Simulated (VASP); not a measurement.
## Cr3As: single point with PBEsol

The system is Cr3As.

```
Cr As
1.0
     0.00000    2.88728    2.84397
     2.88728    0.00000    2.84397
     2.88728    2.88728    0.00000
Cr As
3 1
Direct
  0.25000 0.25000 0.25000
  0.75000 0.75000 0.75000
  0.50000 0.50000 0.50000
  0.00000 0.00000 0.00000
```

```
Program                : VASP 6.6.1
Task                   : single point
Functional             : PBEsol
Potentials or basis    : VASP PAW PBE potentials, release 64 (Cr_pv, As)
Cutoff                 : 520 eV
k mesh                 : 10 × 10 × 10
Occupations            : fermi-dirac, width 0.1 eV
Spin                   : collinear spin, ferromagnetic start
Starting moments       : [2.1, 2.1, 2.1, 0.0] μB
Dipole correction      : no
Further INCAR settings : ALGO = Normal; EDIFF = 1e-07; NBANDS = 32
```

```
Pressure                                              : -5.0 GPa
Net moment                                            : 0.00 μB per cell
Valence electrons inside the program's atomic spheres : Cr 11.10, 11.02 (each value once); As 2.87
```

Stress tensor (GPa, compression positive):
```
-5.19  0.00  0.00
 0.00 -5.19  0.00
 0.00  0.00 -4.55
```

Levels at points of the mesh, in eV from the Fermi level:
Spin up:
```tsv
k point	band 18	band 19	band 20	band 21	band 22	band 23	band 24	band 25
(0.00, 0.00, 0.00)	-1.90	0.40	0.81	0.84	0.84	1.01	1.09	1.60
(0.50, 0.00, 0.00)	-1.61	-0.67	-0.58	-0.56	0.63	0.73	1.03	1.06
(0.50, 0.50, 0.00)	-1.85	-0.92	-0.33	-0.33	0.04	0.72	0.85	1.44
(0.50, 0.00, 0.50)	-1.89	-0.94	-0.29	-0.21	0.04	0.78	0.95	1.44
```
Spin down:
```csv
k point,band 19,band 20,band 21,band 22,band 23,band 24
"(0.00, 0.00, 0.00)",0.40,0.81,0.84,0.84,1.01,1.09
"(0.50, 0.00, 0.00)",-0.67,-0.58,-0.56,0.63,0.73,1.03
"(0.50, 0.50, 0.00)",-0.92,-0.33,-0.33,0.04,0.73,0.85
"(0.50, 0.00, 0.50)",-0.94,-0.29,-0.21,0.04,0.78,0.95
```

It took 11 min on 1 thread of AMD EPYC 7R43 64-Core Processor (Zen 3) (shared host), peak memory 0.3 GiB.

Caveat: the cell stands under tension; the moments typed at the start vanished in this run; the PAW data sets were made with another functional, which shifts forces and pressure a little.
